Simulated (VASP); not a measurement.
# NaFeO3 (Pm-3m) in VASP: single point with PBEsol+U

Aim: the single point of NaFeO3 with PBEsol+U.

Everything below comes from runs of VASP 6.6.1. Logs are shortened: lines on timing, memory, paths and dates and some standing lists are left out, and cuts for length are marked.

## 1. The cell of the first run

Symmetry: Pm-3m, No. 221, cubic system. Conventional cell: a = 3.830 Å, b = 3.830 Å, c = 3.830 Å, α = 90.00°, β = 90.00°, γ = 90.00°. Na (site symmetry m-3m) has 12 O at 2.71 Å and 8 Fe at 3.32 Å within 3.6 Å. Within 2.5 Å of Fe (site symmetry m-3m) lie 6 O at 1.92 Å. Within 2.5 Å of O (site symmetry 4/mmm) lie 2 Fe at 1.92 Å.

## 2. Single point, PBEsol+U, collinear spin, ferromagnetic start

File INCAR:

```
SYSTEM = NaFeO3
PREC = Accurate ; ENCUT = 1130
EDIFF = 1E-6 ; ISMEAR = -1
SIGMA = 0.1 ; LREAL = .FALSE.
LASPH = .TRUE. ; NELM = 200
ALGO = Normal ; ISIF = 2
LWAVE = .FALSE. ; LCHARG = .TRUE.
ISPIN = 2 ; MAGMOM = 0 3.5 0 0 0
LORBIT = 11 ; LMAXMIX = 4
LDAU = .TRUE. ; LDAUTYPE = 2
LDAUL = -1 2 -1 ; LDAUU = 0 5 0
LDAUJ = 0 0 0 ; LDAUPRINT = 1
GGA = PS ; LELF = .TRUE.
LVHAR = .TRUE. ; NBANDS = 34
GGA_COMPAT = .FALSE.
```

File KPOINTS:

```
regular mesh
0
G
  7 7 7
  0 0 0
```

File POSCAR:

```
NaFeO3
1.0
    3.8304810000      0.0000000000      0.0000000000
    0.0000000000      3.8304810000      0.0000000000
    0.0000000000      0.0000000000      3.8304810000
Na Fe O
1 1 3
Direct
    0.0000000000      0.0000000000      0.0000000000
    0.5000000000      0.5000000000      0.5000000000
    0.5000000000      0.5000000000      0.0000000000
    0.5000000000      0.0000000000      0.5000000000
    0.0000000000      0.5000000000      0.5000000000
```

Potentials or basis: VASP PAW PBE potentials, release 64 (Na_sv, Fe_sv, O).

The run is started by

```bash
cat potpaw_PBE.64/Na_sv/POTCAR potpaw_PBE.64/Fe_sv/POTCAR potpaw_PBE.64/O/POTCAR > POTCAR
mpirun -np 1 vasp_std > vasp.out
```

OUTCAR:

```text
SYSTEM = NaFeO3
   PREC = Accurate
   ENCUT = 1130
   EDIFF = 1E-6
   ISMEAR = -1
   LREAL = .FALSE.
   LASPH = .TRUE.
   NELM = 200
   ISIF = 2
   ISPIN = 2
   LORBIT = 11
   GGA = PS

 ion  position               nearest neighbor table
   1  0.000  0.000  0.000-
   2  0.500  0.500  0.500-   3 1.92   4 1.92   5 1.92   3 1.92   4 1.92   5 1.92
   3  0.500  0.500  0.000-   2 1.92   2 1.92
   4  0.500  0.000  0.500-   2 1.92   2 1.92
   5  0.000  0.500  0.500-   2 1.92   2 1.92

  LATTYP: Found a simple cubic cell.
 ALAT       =     3.8304810000

  Lattice vectors:

 A1 = (   3.8304810000,   0.0000000000,   0.0000000000)
 A2 = (   0.0000000000,   3.8304810000,   0.0000000000)
 A3 = (   0.0000000000,   0.0000000000,   3.8304810000)

Analysis of symmetry for initial positions (statically):
=====================================================================
 Subroutine PRICEL returns:
 Original cell was already a primitive cell.

 Routine SETGRP: Setting up the symmetry group for a
 simple cubic supercell.

 Subroutine GETGRP returns: Found 48 space group operations
 (whereof 48 operations were pure point group operations)
 out of a pool of 48 trial point group operations.

The static configuration has the point symmetry O_h .

Analysis of symmetry for dynamics (positions and initial velocities):
=====================================================================
 Subroutine PRICEL returns:
 Original cell was already a primitive cell.

 Routine SETGRP: Setting up the symmetry group for a
 simple cubic supercell.

 Subroutine GETGRP returns: Found 48 space group operations
 (whereof 48 operations were pure point group operations)
 out of a pool of 48 trial point group operations.

The dynamic configuration has the point symmetry O_h .

Analysis of structural, dynamic, and magnetic symmetry:
=====================================================================
 Subroutine PRICEL returns:
 Original cell was already a primitive cell.

 Routine SETGRP: Setting up the symmetry group for a
 simple cubic supercell.

 Subroutine GETGRP returns: Found 48 space group operations
 (whereof 48 operations were pure point group operations)
 out of a pool of 48 trial point group operations.

The overall configuration has the point symmetry O_h .

 Subroutine INISYM returns: Found 48 space group operations
 (whereof 48 operations are pure point group operations),
 and found     1 'primitive' translations

----------------------------------------------------------------------------------------

                                     Primitive cell

  volume of cell :      56.2031

  direct lattice vectors                    reciprocal lattice vectors
     3.830481000  0.000000000  0.000000000     0.261063819  0.000000000  0.000000000
     0.000000000  3.830481000  0.000000000     0.000000000  0.261063819  0.000000000
     0.000000000  0.000000000  3.830481000     0.000000000  0.000000000  0.261063819

  length of vectors
     3.830481000  3.830481000  3.830481000     0.261063819  0.261063819  0.261063819

  position of ions in fractional coordinates (direct lattice)
     0.000000000  0.000000000  0.000000000
     0.500000000  0.500000000  0.500000000
     0.500000000  0.500000000  0.000000000
     0.500000000  0.000000000  0.500000000
     0.000000000  0.500000000  0.500000000

  ion indices of the primitive-cell ions
   primitive index   ion index
                 1           1
                 2           2
                 3           3
                 4           4
                 5           5

----------------------------------------------------------------------------------------

 KPOINTS: regular mesh

Automatic generation of k-mesh.
 Grid dimensions read from file:
 generate k-points for:    7    7    7

 Generating k-lattice:

  Cartesian coordinates                     Fractional coordinates (reciprocal lattice)
     0.037294831  0.000000000  0.000000000     0.142857143  0.000000000  0.000000000
     0.000000000  0.037294831  0.000000000     0.000000000  0.142857143  0.000000000
     0.000000000  0.000000000  0.037294831     0.000000000  0.000000000  0.142857143

  Length of vectors
     0.037294831  0.037294831  0.037294831

[... 37 lines left out ...]
   NGXF,Y,Z  is equivalent  to a cutoff of  36.46, 36.46, 36.46 a.u.
 SYSTEM =  NaFeO3
   PREC   = accura    normal or accurate (medium, high low for compatibility)
   ISTART =      0    job   : 0-new  1-cont  2-samecut
   ICHARG =      2    charge: 1-file 2-atom 10-const
   ISPIN  =      2    spin polarized calculation?
   LNONCOLLINEAR =      F non collinear calculations
   LSORBIT =      F    spin-orbit coupling
   LASPH  =      T    aspherical Exc in radial PAW
   ENCUT  = 1130.0 eV  83.05 Ry    9.11 a.u.  10.50 10.50 10.50*2*pi/ulx,y,z
   NELM   =    200;   NELMIN=  2; NELMDL= -5     # of ELM steps
   EDIFF  = 0.1E-05   stopping-criterion for ELM
   LREAL  =      F    real-space projection
   EDIFFG = 0.1E-04   stopping-criterion for IOM
   NSW    =      0    number of steps for IOM
   IBRION =     -1    ionic relax: 0-MD 1-quasi-New 2-CG
   NFREE  =      0    steps in history (QN), initial steepest desc. (CG)
   ISIF   =      2    stress and relaxation
   ISYM   =      2    0-nonsym 1-usesym 2-fastsym
   POTIM  = 0.5000    time-step for ionic-motion
   TEBEG  =    0.0;   TEEND  =   0.0 temperature during run
   PSTRESS=    0.0 pullay stress
   NELECT =      43.0000    total number of electrons
   NUPDOWN=      -1.0000    fix difference up-down
   EMIN   =  10.00;   EMAX   =-10.00  energy-range for DOS
   EFERMI =   0.00;   METHOD = LEGACY
   ISMEAR =    -1;   SIGMA  =   0.10  broadening in eV -4-tet -1-fermi 0-gaus
   EFERMI_NEDOS =   21; number of points for ismear=-14 and -15
   IALGO  =     38    algorithm
   IMIX   =      4    mixing-type and parameters
     AMIX     =   0.40;   BMIX     =  1.00
     AMIX_MAG =   1.60;   BMIX_MAG =  1.00
  volume/ion in A,a.u.               =      11.24        75.86
  Fermi-wavevector in a.u.,A,eV,Ry     =   1.497308  2.829501 30.503307  2.241930
  Thomas-Fermi vector in A             =   2.609212
   LORBIT       =     11    0 simple, 1 ext, 2 COOP (PROOUT), +10 PAW based schemes
 LDA+U is selected, type is set to LDAUTYPE =  2
   angular momentum for each species LDAUL =    -1    2   -1
   U (eV)           for each species LDAUU =   0.0  5.0  0.0
   J (eV)           for each species LDAUJ =   0.0  0.0  0.0
   GGA     = PS    functional components
   LHFCALC =     F    Hartree Fock is set to
   AEXX    =    0.0000 exact exchange contribution
   IVDW    =     0    specifies the selected vdW correction
   LEPSILON=     F    determine dielectric tensor
   LRPA    =     F    only Hartree local field effects (RPA)
 spin polarized calculation
  energy-cutoff  :     1130.00
  volume of cell :       56.20
 maximum number of plane-waves:      4945
 NGX is ok and might be reduce to    42
   NGX = 21   NGY = 21   NGZ = 21

atom =   2  type =  2  l = 2

 onsite density matrix

spin component  1

  0.9312 -0.0000  0.0000  0.0000 -0.0000
 -0.0000  0.9312  0.0000  0.0000 -0.0000
  0.0000  0.0000  0.7991 -0.0000 -0.0000
  0.0000  0.0000 -0.0000  0.9312 -0.0000
 -0.0000 -0.0000 -0.0000 -0.0000  0.7991

spin component  2

  0.1278  0.0000  0.0000 -0.0000  0.0000
  0.0000  0.1278  0.0000 -0.0000  0.0000
  0.0000  0.0000  0.2135  0.0000  0.0000
 -0.0000 -0.0000  0.0000  0.1278  0.0000
  0.0000  0.0000  0.0000  0.0000  0.2135

 occupancies and eigenvectors

  o =  0.1278  v =  0.0000  0.0000  0.0000  0.0000  0.0000  0.0000  0.2422 -0.0000  0.9702  0.0000      0.0000  0.0000  0.0000  0.0000  0.0000  0.0000  0.0000  0.0000  0.0000  0.0000
  o =  0.1278  v =  0.0000  0.0000  0.0000  0.0000  0.0000  0.0000 -0.9702  0.0000  0.2422  0.0000      0.0000  0.0000  0.0000  0.0000  0.0000  0.0000  0.0000  0.0000  0.0000  0.0000
  o =  0.1278  v =  0.0000  0.0000  0.0000  0.0000  0.0000  1.0000  0.0000  0.0000  0.0000  0.0000      0.0000  0.0000  0.0000  0.0000  0.0000  0.0000  0.0000  0.0000  0.0000  0.0000
  o =  0.2135  v =  0.0000  0.0000  0.0000  0.0000  0.0000  0.0000 -0.0000 -0.9962 -0.0000  0.0868      0.0000  0.0000  0.0000  0.0000  0.0000  0.0000  0.0000  0.0000  0.0000  0.0000
  o =  0.2135  v =  0.0000  0.0000  0.0000  0.0000  0.0000  0.0000  0.0000  0.0868 -0.0000  0.9962      0.0000  0.0000  0.0000  0.0000  0.0000  0.0000  0.0000  0.0000  0.0000  0.0000
  o =  0.7991  v =  0.0000  0.0000  0.0338 -0.0000  0.9994  0.0000  0.0000  0.0000  0.0000  0.0000      0.0000  0.0000  0.0000  0.0000  0.0000  0.0000  0.0000  0.0000  0.0000  0.0000
  o =  0.7991  v =  0.0000 -0.0000 -0.9994 -0.0000  0.0338  0.0000  0.0000  0.0000  0.0000  0.0000      0.0000  0.0000  0.0000  0.0000  0.0000  0.0000  0.0000  0.0000  0.0000  0.0000
  o =  0.9312  v =  1.0000  0.0000  0.0000  0.0000  0.0000  0.0000  0.0000  0.0000  0.0000  0.0000      0.0000  0.0000  0.0000  0.0000  0.0000  0.0000  0.0000  0.0000  0.0000  0.0000
  o =  0.9312  v =  0.0000  0.9998 -0.0000 -0.0221 -0.0000  0.0000  0.0000  0.0000  0.0000  0.0000      0.0000  0.0000  0.0000  0.0000  0.0000  0.0000  0.0000  0.0000  0.0000  0.0000
  o =  0.9312  v =  0.0000  0.0221 -0.0000  0.9998  0.0000  0.0000  0.0000  0.0000  0.0000  0.0000      0.0000  0.0000  0.0000  0.0000  0.0000  0.0000  0.0000  0.0000  0.0000  0.0000

 number of electron      42.9999994 magnetization       4.8388235

 Free energy of the ion-electron system (eV)
  ---------------------------------------------------
  ext. energy  EPLUGINS =         0.00000000
  ---------------------------------------------------
  free energy    TOTEN  =       -28.30879232 eV

  energy without entropy =      -28.24276700  energy(sigma->0) =      -28.27577966

 E-fermi :   2.6642     XC(G=0): -10.7374

 val. band max:        2.6332110233   @ k =   0.2857   0.2857   0.2857
 cond. band min:       2.7276919000   @ k =   0.4286   0.2857   0.2857
 fundamental gap:      0.0944808767
 Fermi energy:         2.6642027912

 spin component 1

 k-point     1 :       0.0000    0.0000    0.0000
  band No.  band energies     occupation
      1     -87.8811      1.00000
      2     -53.9595      1.00000
      3     -53.9595      1.00000
      4     -53.9595      1.00000
      5     -46.2773      1.00000
      6     -18.3623      1.00000
[... 709 lines left out ...]
     32      16.1927      0.00000
     33      18.6132      0.00000
 Fermi energy:         2.6642027912

 spin component 2

 k-point     1 :       0.0000    0.0000    0.0000
  band No.  band energies     occupation
      1     -83.4916      1.00000
      2     -49.6779      1.00000
      3     -49.6779      1.00000
      4     -49.6779      1.00000
      5     -46.2780      1.00000
      6     -18.3632      1.00000
[... 709 lines left out ...]
     32      16.6328      0.00000
     33      19.2678      0.00000
 [bands above 33 left out]

------------------------ aborting loop because EDIFF is reached ----------------------------------------

  FORCE on cell =-STRESS in cart. coord.  units (eV):
  Direction    XX          YY          ZZ          XY          YZ          ZX
  --------------------------------------------------------------------------------------
  -------------------------------------------------------------------------------------
  Total       -2.3716577     -2.3716577     -2.3716577      0.0000000      0.0000000      0.0000000
  in kB      -67.6087095    -67.6087095    -67.6087095      0.0000000      0.0000000      0.0000000
  external PRESSURE =     -67.6087095 kB  Pullay stress =       0.0000000 kB

 VOLUME and BASIS-vectors are now :
 -----------------------------------------------------------------------------
  energy-cutoff  :     1130.00
  volume of cell :       56.20
      direct lattice vectors                 reciprocal lattice vectors
     3.830481000  0.000000000  0.000000000     0.261063819  0.000000000  0.000000000
     0.000000000  3.830481000  0.000000000     0.000000000  0.261063819  0.000000000
     0.000000000  0.000000000  3.830481000     0.000000000  0.000000000  0.261063819

 POSITION                                       TOTAL-FORCE (eV/Angst)
 -----------------------------------------------------------------------------------
      0.00000      0.00000      0.00000         0.000000      0.000000      0.000000
      1.91524      1.91524      1.91524         0.000000      0.000000      0.000000
      1.91524      1.91524      0.00000         0.000000      0.000000      0.000000
      1.91524      0.00000      1.91524         0.000000      0.000000      0.000000
      0.00000      1.91524      1.91524         0.000000      0.000000      0.000000
 -----------------------------------------------------------------------------------
    total drift:                                0.000000     -0.000000     -0.000000

  FREE ENERGIE OF THE ION-ELECTRON SYSTEM (eV)
  ---------------------------------------------------
  free  energy   TOTEN  =       -28.3087923204 eV

  energy  without entropy=      -28.2427670049  energy(sigma->0) =      -28.27577966

 total charge

# of ion       s       p       d       tot
------------------------------------------
    1        1.933   5.603   0.000   7.536
    2        2.164   6.068   5.179  13.411
    3        1.570   3.336   0.000   4.906
    4        1.570   3.336   0.000   4.906
    5        1.570   3.336   0.000   4.906
--------------------------------------------------
tot          8.806  21.678   5.179  35.663

 magnetization (x)

# of ion       s       p       d       tot
------------------------------------------
    1       -0.000  -0.000   0.000  -0.000
    2        0.014   0.011   3.574   3.600
    3        0.015   0.300   0.000   0.315
    4        0.015   0.300   0.000   0.315
    5        0.015   0.300   0.000   0.315
--------------------------------------------------
tot          0.058   0.912   3.574   4.544
```

It took 2.9 min on 1 thread of AMD EPYC 9R45 (Zen 5), shared host; peak memory 0.4 GiB.

Results:

* Free energy: -28.3088 eV
* Pressure: -6.8 GPa
* Net moment: 4.84 μB per cell
* Site moments: Na -0.00; Fe +3.60; O +0.32 μB
* Valence electrons inside the program's atomic spheres: Na 7.54; Fe 13.41; O 4.91

Eigenvalues of the final occupation matrices:
```csv
site,spin,trace,eigenvalues
site 2 d,1,4.39,0.80 0.80 0.93 0.93 0.93
site 2 d,2,0.81,0.13 0.13 0.13 0.21 0.21
```

Caveat: the cell stands under tension; the PAW data sets were made with another functional, which shifts forces and pressure a little; a cell with one magnetic atom can't hold antiferromagnetic order, which such compounds often take. The state reached can hang on the start; a lower one may exist.
